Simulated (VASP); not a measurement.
# LiSbSeS: electronic free energy of the static lattice less the lowest against volume, fitted and tested on a withheld row

System: LiSbSeS, 1 Sb, 1 Se, 1 S and 1 Li in the cell, space group P4/mmm. It takes the structure of a Materials Project entry for AgSbSeS (space group 123 there), with some of its atoms replaced by other elements, volume scaled by an estimate. From the study “A VASP study of LiSbSeS (PBE): structure first, properties next”.

Method: PBE; plane waves and PAW (Sb, Se, S, Li_sv); invented cell (VASP 6.6.1). Settings shared by all rows: PAW release PBE 64, 6×6×4 k-mesh, ENCUT 650 eV, ISMEAR 0, SIGMA 0.05 eV. Spin-orbit coupling is left out, and with elements this heavy it would split and shift bands near the edges, and it can change the kind of a small gap. All values are for a static lattice at zero temperature.

Each row is one run; the cell is scaled evenly and the fractional positions agree within 0.0002.

The table, with one value held back:

| volume (Å³/atom) | electronic free energy of the static lattice less the lowest (meV/atom) |
| --- | --- |
| 20.172 | 16.24 |
| 20.602 | ? |
| 21.031 | 1.78 |
| 21.46 | 0.00 |
| 21.889 | 1.39 |
| 22.318 | 5.61 |
| 22.748 | 12.38 |

**Question.** Choose a law, fit it, and give the withheld electronic free energy of the static lattice less the lowest (volume = 20.602 Å³/atom).

**Law.** Energy against volume follows the Birch–Murnaghan form, which is a polynomial in the Eulerian strain: third order, a cubic in t = (V/21.46)^(−2/3) − 1. In symbols, E = c0 + c1 t + c2 t² + c3 t³, with electronic free energy of the static lattice less the lowest in meV/atom.

**Fit.** Least squares on 6 rows gives c0 = 0.0079404, c1 = 10.2006, c2 = 8842.88 and c3 = 1471.26.

| volume (Å³/atom) | t | computed | fit | computed − fit |
| --- | --- | --- | --- | --- |
| 20.172 | 0.042127 | 16.24 | 16.241 | -0.001 |
| 21.031 | 0.013553 | 1.78 | 1.774 | 0.006 |
| 21.46 | 0 | 0.00 | 0.008 | -0.008 |
| 21.889 | -0.013109 | 1.39 | 1.391 | -0.001 |
| 22.318 | -0.025797 | 5.61 | 5.604 | 0.006 |
| 22.748 | -0.038112 | 12.38 | 12.382 | -0.002 |

The slope vanishes at t = -5.77e-4, so the minimum lies at V = 21.46 × (1 + t)^(−3/2) = 21.48 Å³/atom. There B = V d²E/dV² = (4/9)(1 + t)² (d²E/dt²) / V = 58.5 GPa.

Shape and fractional positions are held, so this modulus can lie above that of a cell free to relax.

**Prediction.** At volume = 20.602 Å³/atom, t = 0.027575, so the law predicts 7.044 meV/atom. The computed value is 7.06 meV/atom, 0.016 above the prediction. The row lies between fitted rows, so this is an interpolation. The miss is 3.3 times the rms residual of the fit, 0.005.

Measured cost of this study's runs, whether or not they are used above (VASP, SCF, PBE, LiSbSeS, 4 atoms, k-mesh 6×6×4, cutoff 650 eV): 7 runs, 24 to 35 s each, on 2 MPI ranks of AMD EPYC 7R43 (Zen 3), shared host.

[Hosts, paths, dates, database ids (printed as entryN), source tags and the programs' standing remarks are cut or masked in the printed files.]

[A measured line is paired with the nearest computed mode of its activity, which favours agreement.]

[In band tables of VASP the shares of atoms and orbitals are scaled to a sum of 1 inside the atoms' spheres.]
